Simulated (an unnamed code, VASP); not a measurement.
## TiTe2 in two plane-wave programs

Aim: how closely do two programs agree when they are given the same cell, functional and k mesh? Of the first pair: The structure shown is the start of the unnamed-code relaxation below; VASP solves that cell, so the two are compared at the walk's first step.

Main program and level: unnamed code; plane waves, with VASP 6.6.1 beside it; LDA.

### Step 1. Starting point

It takes space group P-3m1 (No. 164, trigonal). Conventional cell: a = 3.691 Å, b = 3.691 Å, c = 6.429 Å, α = 90.00°, β = 90.00°, γ = 120.00°. Ti has 6 Te at 2.74 Å nearest. Nearest to Te lie 3 Ti at 2.74 Å. Farther neighbours and most contacts between anions are not listed.

As a file:

```cif
data_structure
_symmetry_space_group_name_H-M 'P-3m1'
_symmetry_Int_Tables_number 164
_cell_length_a 3.6913
_cell_length_b 3.6913
_cell_length_c 6.4294
_cell_angle_alpha 90.000
_cell_angle_beta 90.000
_cell_angle_gamma 120.000
_cell_volume 75.87
loop_
_atom_site_label
_atom_site_type_symbol
_atom_site_symmetry_multiplicity
_atom_site_Wyckoff_symbol
_atom_site_fract_x
_atom_site_fract_y
_atom_site_fract_z
_atom_site_occupancy
Ti1 Ti 1 a 0.00000 0.00000 0.00000 1
Te1 Te 2 d 0.66667 0.33333 0.26875 1
```

### Step 2. The unnamed code: relaxation, LDA

The unnamed code runs on its PAW soft_1 files.

The two programs are compared at the cell with which this relaxation starts, whose forces are those of its first step.

input.yaml reads:

```yaml
crystal:
  lattice:
    - [3.691291621, 0.0, 0.0]
    - [-1.8456458105, 3.1967523166, 0.0]
    - [0.0, 0.0, 6.4293507562]
  atoms:
    - { symbol: Ti, position: [0.0, 0.0, 0.0] }
    - { symbol: Te, position: [0.6666666667, 0.3333333333, 0.2687453417] }
    - { symbol: Te, position: [0.3333333333, 0.6666666667, 0.7312546583] }
kpoints:
  mp_grid: { grid: [9, 9, 4] }
hamiltonian:
  xc: lda
  pseudopotentials: { kind: paw, paw: { folder: soft_1 }, xc_functional: pbe }
scf:
  occupations: { method: gaussian, width: 0.1 }
output:
  forces: true
  stress: true
  eigenvalues: true
basis:
  ecutwfc: 260.0
relax:
  adjacent_minimum: "off"
  f_tol: 0.001
  max_steps: 60
  cell: { stress_tol: 0.01, fix: [volume] }
```

Started as:

```bash
$ dft run input.yaml --threads 4 --pin off --max-ram 8192MiB --backend cpu --events-out ev --progress --plain --runs-dir out
```

Numbers of over 12 decimals in the logs are rounded to 6 here.

The program printed:

```text
Warning: basis.ecutwfc = 260 eV is below the records' recommended 420 eV, and the density's cutoff is lower with it unless basis.ecutrho_ratio is high enough to keep the records' density cutoff: compare with a run at a higher cutoff
Engine: dft, x86_64-unknown-linux-gnu
Pseudopotentials: kind: paw
Pseudopotential: Ti, paw, valence charge 12, recommended cutoff 420 eV (normal), soft_1/Ti.paw
Pseudopotential: Te, paw, valence charge 16, recommended cutoff 420 eV (normal), soft_1/Te.paw
Functional definition: SPW92
  exchange = slater_x
  correlation = pw_c
Crystal: 3 atoms, lattice volume = 75.867 Å³
Basis set: ecut = 260 eV, 713 PW (Γ)
Bands: 27, of which v1, the nominal top of the filled ones, is band 22 counted from 1 (21 counted from 0)
Symmetry: 12 space group operations
Space group: P-3m1 (ITA 164), of the structure as read, at distance tolerance 4.2e-5 Å
k-points: 43 of 324
Non-local potential: Ti, projectors of the file, l = 0: 3, l = 1: 2, l = 2: 3, l = 3: 1
Non-local potential: Te, projectors of the file, l = 0: 2, l = 1: 2, l = 2: 2, l = 3: 1
PAW form: soft (Blöchl's): semilocal exchange-correlation on the pseudo side does not see the compensation charge
PAW frozen core: Ti, regenerated for the run's functional, and the local potential with it (the file was generated under x = pbe(κ = 0.804, μ = 0.219515), c = pbe(β = 0.066725))
PAW frozen core: Te, regenerated for the run's functional, and the local potential with it (the file was generated under x = pbe(κ = 0.804, μ = 0.219515), c = pbe(β = 0.066725))
PAW one-centre angular grid: Ti, 590 points (default); XC on 64 Gauss nodes
PAW one-centre angular grid: Te, 590 points (default); XC on 64 Gauss nodes
Initial density: superposition of atomic densities (chi_scale 0.1, normalization cell, long waves kept (reshape's long-wave potential 0.05 eV rms))
Initial wavefunctions: pseudopotential atomic-orbital guess
Functional: x = slater, c = lda
SCF iter   1: F=—  HF=-16109.106652 eV  |F-HF|=—  |Δ(HF+E_count)|=         —  Δρ=1.27e-1  dr2=3.95e1  ethr=3.10e-3  ⟨swp⟩=5.9  Hψ=4879  notcnv=0
preconditioner: auto → Kerker (q_TF=auto, 2.491 Å⁻¹)  [metal: Δε(μ)=0.075 eV  Ē_g=5.846 eV  σ=0.100 eV  W_gap=0.36  n_scr=22 (ndim 8)  ℏωp=17.1 eV  f_vac=0.000  D(μ)=1.85/eV (n_scr^D=10)]
SCF iter   2: F=—  HF=-16107.129873 eV  |F-HF|=—  |Δ(HF+E_count)|=    1.98e0  Δρ=7.01e-2  dr2=1.41e1  ethr=3.10e-3  ⟨swp⟩=2.6  Hψ=1729  notcnv=0  defer=11
SCF iter   3: F=—  HF=-16105.920733 eV  |F-HF|=—  |Δ(HF+E_count)|=    1.21e0  Δρ=1.21e-2  dr2=5.48e-1  ethr=3.10e-3  ⟨swp⟩=3.0  Hψ=1791  notcnv=0  defer=11
SCF iter   4: F=—  HF=-16105.862813 eV  |F-HF|=—  |Δ(HF+E_count)|=   5.79e-2  Δρ=3.85e-3  dr2=2.18e-2  ethr=1.25e-3  ⟨swp⟩=2.1  Hψ=1593  notcnv=0  defer=15
[...]
preconditioner: auto → Kerker (q_TF=auto, 2.491 Å⁻¹)  [metal: Δε(μ)=0.038 eV  Ē_g=6.549 eV  σ=0.100 eV  W_gap=0.21  n_scr=22 (ndim 8)  ℏωp=17.1 eV  f_vac=0.007  D(μ)=1.55/eV (n_scr^D=2)]
SCF iter   2: F=—  HF=-16105.856475 eV  |F-HF|=—  |Δ(HF+E_count)|=   3.07e-6  Δρ=6.60e-6  dr2=4.52e-8  ethr=2.51e-10  ⟨swp⟩=2.2  Hψ=2092  notcnv=0
SCF iter   3: F=—  HF=-16105.856475 eV  |F-HF|=—  |Δ(HF+E_count)|=   7.75e-9  Δρ=1.67e-6  dr2=4.83e-9  ethr=1.03e-10  ⟨swp⟩=2.4  Hψ=1631  notcnv=0
SCF iter   4: F=—  HF=-16105.856475 eV  |F-HF|=—  |Δ(HF+E_count)|=  7.62e-10  Δρ=4.39e-7  dr2=1.97e-10  ethr=1.10e-11  ⟨swp⟩=2.2  Hψ=1446  notcnv=0
SCF iter   5: F=—  HF=-16105.856475 eV  |F-HF|=—  |Δ(HF+E_count)|=  2.18e-11  Δρ=1.75e-7  dr2=4.38e-11  ethr=1.00e-12  ⟨swp⟩=1.0  Hψ=1162  notcnv=0
SCF iter   6: F=—  HF=-16105.856475 eV  |F-HF|=—  |Δ(HF+E_count)|=    0.00e0  Δρ=2.89e-8  dr2=1.70e-12  ethr=1.00e-12  ⟨swp⟩=1.0  Hψ=1161  notcnv=0
SCF iter   7: F=-16105.856475 eV  HF=-16105.856475 eV  |F-HF|=5.46e-12  |Δ(HF+E_count)|=  3.64e-12  Δρ=1.19e-8  dr2=2.41e-13  ethr=1.00e-12  ⟨swp⟩=5.0  Hψ=3855  notcnv=0
SCF 28 converged in 7 iterations: F = -16105.856475 eV  dr2 = 2.41e-13
relax step  28: F+E_penalty+E_count = -16105.85647527 eV  Δ(F+E_penalty+E_count) = +1.200e-3 eV  max|allowed force component| = 1.014e-4 eV/Å  Δτ_max = 0.0000 Å  P = -0.610 GPa  Ω = 75.867 Å³  fix = [volume]  reactions: volume -0.610 GPa  stress off target by 1.18e-3 GPa on what of the cell is left free  SCF on the basis re-selected at this cell (its energy is not comparable with the rows above)  (7 SCF iters)
basis re-selected at this cell: Δ(F+E_penalty+E_count) = +1.200e-3 eV, ΔP = -0.004 GPa vs the last step (what re-selecting the basis moved, of the pressure what is left beyond the Pulay correction that the steps carried, after the strain that the cell walked since its last selection, with what the two solves' SCF thresholds leave and, on support functions, any second-order correction that the steps lacked; it is no m [...]
SCF converged after 7 iterations
Free energy (F): -16105.856475 eV
Harris-Foulkes:  -16105.856475 eV  (|F-HF|=5.46e-12)
Internal energy: -16105.848724 eV  (E = F + TS)
E sigma→0 (E₀):  -16105.852600 eV
Entropy (-TS):   -0.007751 eV (-2.584 meV/atom)
Fermi energy:    10.829942 eV
--- Per-component energies (eV) ---
  E_band       = -648.350585
  E_kinetic    = 636.330551
  E_local      = -4085.112494  (includes V_loc(G=0)·N_el)
  E_nonlocal   = 206.513598
  E_hartree    = 1963.209269
  E_xc         = -361.206633
  E_vxc        = -352.855145  (∫ρ·V_xc dr)
  E_paw        = -10033.961453  (= ΣΔE_a)
  E_vpaw       = -979.648149  (= ΣTr[D̂ρ^β])
  E_aug_tail   = 0.002527  (compensation charges beyond the density's cutoff)
  E_ewald      = -4433.307324
  E_core_change = 1.683235  (= ΣΔE_core)
  E_smearing   = -0.007751  (= −TS)
  E_closure    = 0.000000  (closes the sum)
  Σ components = -16105.856475   (vs F -16105.856475, Δ=0.00e0)
--- Forces (eV/Å), atoms counted from 1 ---
  atom   1  Ti     0.00000000     0.00000000     0.00000000
  atom   2  Te    -0.00000000     0.00000000    -0.00010145
  atom   3  Te    -0.00000000    -0.00000000     0.00010145
  max |Σ_I F_I| component: 1.85e-17 eV/Å
--- Stress (GPa, compression-positive) ---
       -0.609086      -0.000000       0.000000
       -0.000000      -0.609086       0.000000
        0.000000       0.000000      -0.610862
  P = ⅓ Tr σ = -0.6097 GPa (-6.097 kbar)
--- Band table (eV; the first three rows and the last of 43) ---
  k-point 0: bands = [... 18 lower, 9.2157, 11.0438, 11.2736, 11.2736, 11.4120, 12.1407, 12.1407, 14.1290, ... 1 higher]
  k-point 1: bands = [... 18 lower, 9.2446, 9.6544, 11.2498, 11.2498, 11.8055, 11.9450, 11.9450, 14.3636, ... 1 higher]
  k-point 2: bands = [... 18 lower, 9.2865, 9.2865, 11.2404, 11.2404, 11.7708, 11.7708, 11.8873, 14.6141, ... 1 higher]
  k-point 42: bands = [... 18 lower, 6.9967, 7.3576, 9.0494, 9.0494, 11.8235, 11.8235, 11.9466, 14.0610, ... 1 higher]
--- Relaxed structure (16 steps of the walk, 14 accepted, 12 SCFs on fresh bases) ---
  F+E_penalty+E_count = -16105.85647527 eV   max|allowed force component| = 1.014e-4 eV/Å   (the final SCF, on the basis selected at the relaxed cell)
  cell:  # Å, volume = 75.8673 Å³
    - [3.686102, 0, 0]
    - [-1.843051, 3.192258, 0]
    - [0, 0, 6.447465]
  atoms:
    - { symbol: Ti, position: [0, 0, 1.7987544328681147e-19] }
    - { symbol: Te, position: [0.666667, 0.333333, 0.266448] }
    - { symbol: Te, position: [0.333333, 0.666667, 0.733552] }
```

Elapsed: 83 s, on 4 threads of AMD EPYC (Zen 3), shared host; peak memory 0.39 GiB.

### Step 3. VASP: single point, LDA, start cell, pair 1

The same cell, functional (in two slightly different forms), mesh and smearing now go to VASP, with its own data sets.

Lines of VASP's logs that name or quote its potential files are left out.

INCAR reads:

```
SYSTEM = TiTe2
PREC = Accurate
ENCUT = 400
EDIFF = 1E-06
NELM = 120
ISMEAR = 0
SIGMA = 0.1
LREAL = .FALSE.
ALGO = Normal
GGA = CA
NBANDS = 18
LASPH = .TRUE.
LORBIT = 11
LWAVE = .FALSE.
LCHARG = .FALSE.
ISIF = 2
GGA_COMPAT = .FALSE.
KPAR = 2
```

POSCAR reads:

```
TiTe2
1.0
    3.6912920000      0.0000000000      0.0000000000
   -1.8456460000      3.1967520000      0.0000000000
    0.0000000000      0.0000000000      6.4293510000
Ti Te
1 2
Direct
    0.0000000000      0.0000000000      0.0000000000
    0.6666666667      0.3333333333      0.2687453213
    0.3333333333      0.6666666667      0.7312546787
```

KPOINTS reads:

```
Automatic mesh
0
Gamma
9 9 4
0 0 0
```

Potentials, in the order of the species: Ti_sv and Te (LDA family, release 64).

Started as:

```bash
$ mpirun -np 2 vasp_std
```

The program printed:

```text
[banner, memory and clock lines left out]
running    2 mpi-ranks, on    1 nodes
 distrk:  each k-point on    1 cores,    2 groups
 distr:  one band on    1 cores,    1 groups

 POSCAR found type information on POSCAR TiTe
 POSCAR found :  2 types and       3 ions
 LDA part: xc-table for (Slater(with rela. corr.)+CA(PZ))
 , standard interpolation
 POSCAR, INCAR and KPOINTS ok, starting setup
 FFT: planning ... GRIDC
 FFT: planning ... GRID_SOFT
 FFT: planning ... GRID
 WAVECAR not read
 entering main loop
       N       E                     dE             d eps       ncg     rms          rms(c)
DAV:   1     0.155803327499E+03    0.15580E+03   -0.95024E+03  1548   0.103E+03
DAV:   2    -0.693837162967E+01   -0.16274E+03   -0.15914E+03  1778   0.278E+02
DAV:   3    -0.199847422987E+02   -0.13046E+02   -0.12712E+02  2362   0.762E+01
DAV:   4    -0.203797095932E+02   -0.39497E+00   -0.39381E+00  1958   0.125E+01
DAV:   5    -0.203944304783E+02   -0.14721E-01   -0.14716E-01  2390   0.232E+00    0.124E+01
DAV:   6    -0.204718507799E+02   -0.77420E-01   -0.35955E+01  1806   0.384E+01    0.132E+01
DAV:   7    -0.185685211930E+02    0.19033E+01   -0.26739E+01  1948   0.316E+01    0.519E+00
DAV:   8    -0.183434629562E+02    0.22506E+00   -0.13226E+00  1778   0.813E+00    0.170E+00
DAV:   9    -0.183503127978E+02   -0.68498E-02   -0.17042E-01  2006   0.255E+00    0.134E+00
DAV:  10    -0.183414633740E+02    0.88494E-02   -0.17026E-01  1862   0.305E+00    0.747E-01
DAV:  11    -0.183384358924E+02    0.30275E-02   -0.26773E-02  1832   0.117E+00    0.342E-01
DAV:  12    -0.183383849166E+02    0.50976E-04   -0.25120E-03  1844   0.346E-01    0.209E-01
DAV:  13    -0.183382970624E+02    0.87854E-04   -0.36194E-04  1908   0.138E-01    0.303E-02
DAV:  14    -0.183382997290E+02   -0.26666E-05   -0.10194E-05  1792   0.276E-02    0.302E-02
DAV:  15    -0.183382958213E+02    0.39077E-05   -0.10333E-05  1676   0.239E-02    0.138E-02
DAV:  16    -0.183382952257E+02    0.59555E-06   -0.31789E-06  1320   0.108E-02
   1 F= -.18338295E+02 E0= -.18334337E+02  d E =-.791642E-02
```

Hardware: 2 MPI ranks of Intel Xeon Platinum 8259CL at 2.50GHz (Skylake/Cascade Lake), shared host.

OUTCAR, selected parts (step 3):

```text
ion  position               nearest neighbor table
   1  0.000  0.000  0.000-   3 2.74   2 2.74   3 2.74   2 2.74   2 2.74   3 2.74
   2  0.667  0.333  0.269-   1 2.74   1 2.74   1 2.74   3 3.66   3 3.66   3 3.66
   3  0.333  0.667  0.731-   1 2.74   1 2.74   1 2.74   2 3.66   2 3.66   2 3.66

  LATTYP: Found a hexagonal cell.
 ALAT       =     3.6912920000
 C/A-ratio  =     1.7417616921

 Subroutine GETGRP returns: Found 12 space group operations
 (whereof 12 operations were pure point group operations)

The static configuration has the point symmetry D_3d.

 Found     43 irreducible k-points:

   k-points           NKPTS =     43   k-points in BZ     NKDIM =     43   number of bands    NBANDS=     18

   dimension x,y,z NGX =    24 NGY =   24 NGZ =   42
   dimension x,y,z NGXF=    48 NGYF=   48 NGZF=   84

   ENCUT  =  400.0 eV  29.40 Ry    5.42 a.u.   6.02  6.02 10.48*2*pi/ulx,y,z

   NELECT =      24.0000    total number of electrons

 k-points in reciprocal lattice and weights: Automatic mesh
   0.00000000  0.00000000  0.00000000       0.003
   0.11111111 -0.00000000  0.00000000       0.019
   0.22222222  0.00000000  0.00000000       0.019
   0.33333333  0.00000000  0.00000000       0.019
   0.44444444  0.00000000  0.00000000       0.019
   0.11111111  0.11111111  0.00000000       0.019
   0.22222222  0.11111111  0.00000000       0.037
   0.33333333  0.11111111  0.00000000       0.037
   0.44444444  0.11111111  0.00000000       0.019
[...]
0.33333333  0.22222222  0.50000000       0.037
   0.33333333  0.33333333  0.50000000       0.006

 average (electrostatic) potential at core
       1 -73.9347       2 -87.5725       3 -87.5725

 E-fermi :   7.3629

 k-point     1 :       0.0000    0.0000    0.0000
  band No.  band energies     occupation
    ...
      5      -5.3745      2.00000
      6      -3.7453      2.00000
      7       1.8056      2.00000
      8       5.7794      2.00000
      9       5.7794      2.00000
     10       7.5665      0.00399
     11       7.7884      0.00000
     12       7.7884      0.00000
     13       8.0016      0.00000
     14       8.6700      0.00000
    ...

 k-point     2 :       0.1111   -0.0000    0.0000
  band No.  band energies     occupation
    ...
      6      -3.6649      2.00000
      7       1.9845      2.00000
      8       5.4058      2.00000
      9       5.7986      2.00000
     10       6.9669      2.00000
     11       7.4405      0.27267
     12       7.5891      0.00138
     13       7.8502      0.00000
     14       8.4517      0.00000
     15       8.7665      0.00000
    ...

 k-point     3 :       0.2222    0.0000    0.0000
  band No.  band energies     occupation
    ...
      8       4.5218      2.00000
      9       5.3298      2.00000
     10       5.8159      2.00000
     11       6.8879      2.00000
     12       7.0078      2.00000
     13       7.5160      0.03044
     14       8.5068      0.00000
     15       8.7133      0.00000
     16      10.4097      0.00000
     17      10.6455      0.00000
    ...

  Total       -0.7875519     -0.7875516     -1.2134500     -0.0000000      0.0000000     -0.0000000
  in kB      -16.6316480    -16.6316413    -25.6258325     -0.0000000      0.0000000     -0.0000000
  external PRESSURE =     -19.6297073 kB  Pullay stress =       0.0000000 kB

  energy-cutoff  :      400.00
  volume of cell :       75.87
      direct lattice vectors                 reciprocal lattice vectors
     3.691292000  0.000000000  0.000000000     0.270907856  0.156408755  0.000000000
    -1.845646000  3.196752000  0.000000000     0.000000000  0.312817510  0.000000000
     0.000000000  0.000000000  6.429351000     0.000000000  0.000000000  0.155536694

 POSITION                                       TOTAL-FORCE (eV/Angst)
 -----------------------------------------------------------------------------------
      0.00000      0.00000      0.00000        -0.000000      0.000000      0.000000
      1.84565      1.06558      1.72786         0.000000      0.000000     -0.206801
     -0.00000      2.13117      4.70149        -0.000000     -0.000000      0.206801
 -----------------------------------------------------------------------------------
    total drift:                               -0.000000      0.000000     -0.000000

  FREE ENERGIE OF THE ION-ELECTRON SYSTEM (eV)
  ---------------------------------------------------
  free  energy   TOTEN  =       -18.3382952257 eV

  energy  without entropy=      -18.3303788094  energy(sigma->0) =      -18.33433702

 total charge
# of ion       s       p       d       tot
------------------------------------------
    1        2.170   6.127   1.936  10.232
    2        1.390   2.002   0.046   3.438
    3        1.390   2.002   0.046   3.438
--------------------------------------------------
tot          4.950  10.130   2.027  17.107

[... 3 further parts left out ...]
```

The k-mesh is coarse for a metal.

The run ends at a pressure of -1.96 GPa, with forces up to 0.21 eV/Å.

### Step 4. Comparison

Known differences besides the potentials themselves: the two LDA forms differ slightly; the data sets hold 44 valence electrons in the unnamed code (on its PAW soft_1 files) and 24 in VASP; the cutoff is 260 eV in the unnamed code and 400 eV in VASP; VASP's log shows a relativistic correction to its local exchange, the unnamed code's none; the unnamed code's log warns that its cutoff lies below the recommended one. Total energies have different zeros and are not compared.

Forces (eV/Å; atoms numbered as in POSCAR):

```
atom       unnamed x, y, z          VASP x, y, z
 Ti1   0.000, 0.000, 0.000   0.000, 0.000, 0.000
 Te2  0.000, 0.000, -0.129  0.000, 0.000, -0.207
 Te3   0.000, 0.000, 0.129   0.000, 0.000, 0.207
```

The forces differ by 37 meV/Å r.m.s., which is 37.6 % of the r.m.s. force of 0.097 eV/Å (both taken over all components).

### Step 5. The unnamed code: relaxation, LDA

This run makes the geometry at which the two programs are then compared.

The structure compared here is the end of the unnamed-code relaxation.

This is the run of step 2 again, met here at its other cell.

### Step 6. VASP: single point, LDA, cell relaxed in part, pair 2

The same cell, functional (in two slightly different forms), mesh and smearing now go to VASP, with its own data sets.

Changes to INCAR since step 3:

```diff
@@ -2,3 +2,3 @@
 PREC = Accurate
-ENCUT = 400
+ENCUT = 500
 EDIFF = 1E-06
```

POSCAR reads:

```
TiTe2
1.0
    3.6861024932      0.0000000000      0.0000000000
   -1.8430512466      3.1922584000      0.0000000000
    0.0000000000      0.0000000000      6.4474653943
Ti Te
1 2
Direct
    0.0000000000      0.0000000000      0.0000000000
    0.6666666667      0.3333333333      0.2664477485
    0.3333333333      0.6666666667      0.7335522515
```

KPOINTS is that of step 3.

Started as:

```bash
$ mpirun -np 2 vasp_std
```

The program printed:

```text
[... set-up lines as in an earlier step ...]
 entering main loop
       N       E                     dE             d eps       ncg     rms          rms(c)
DAV:   1     0.170962290686E+03    0.17096E+03   -0.10720E+04  1548   0.121E+03
DAV:   2    -0.424064871151E+01   -0.17520E+03   -0.17138E+03  1632   0.302E+02
DAV:   3    -0.198777745183E+02   -0.15637E+02   -0.15363E+02  2448   0.842E+01
DAV:   4    -0.203542441518E+02   -0.47647E+00   -0.47506E+00  1946   0.138E+01
[...]
DAV:  14    -0.183435908436E+02   -0.17559E-05   -0.88729E-06  1800   0.254E-02    0.295E-02
DAV:  15    -0.183435873079E+02    0.35358E-05   -0.91644E-06  1644   0.226E-02    0.136E-02
DAV:  16    -0.183435867580E+02    0.54985E-06   -0.29459E-06  1292   0.106E-02
   1 F= -.18343587E+02 E0= -.18339565E+02  d E =-.804393E-02
```

Parts of OUTCAR (step 6):

```text
  Total       -0.5186277     -0.5186277     -0.8795843      0.0000000      0.0000000      0.0000000
  in kB      -10.9524634    -10.9524634    -18.5752035      0.0000000      0.0000000      0.0000000
  external PRESSURE =     -13.4933768 kB  Pullay stress =       0.0000000 kB

 POSITION                                       TOTAL-FORCE (eV/Angst)
 -----------------------------------------------------------------------------------
      0.00000      0.00000      0.00000         0.000000     -0.000000      0.000000
      1.84305      1.06409      1.71791         0.000000     -0.000000     -0.084545
     -0.00000      2.12817      4.72955        -0.000000      0.000000      0.084545
 -----------------------------------------------------------------------------------
    total drift:                                0.000000     -0.000000      0.000000

  FREE ENERGIE OF THE ION-ELECTRON SYSTEM (eV)
  ---------------------------------------------------
  free  energy   TOTEN  =       -18.3435867580 eV

  energy  without entropy=      -18.3355428281  energy(sigma->0) =      -18.33956479

[... 1 part as in an earlier step ...]

[... 2 further parts left out ...]
[key lines of the parts left out:]
E-fermi :   7.3559
```

The run ends at a pressure of -1.35 GPa, with forces up to 0.085 eV/Å.

[end of part 1 of 2]

[Lines on the potential files, build, host, timing and source positions are cut from VASP's logs without a mark.]

[Logs are printed without paths, hosts, clocks, repeated set-up lines and the standing remarks that a program may print on its own settings, such as how far it seeks lower states.]

[Hosts, paths, dates, database ids (printed as entryN), source tags and the programs' standing remarks are cut or masked in the printed files.]

[VASP runs that did not converge can be left out without a line of their own.]
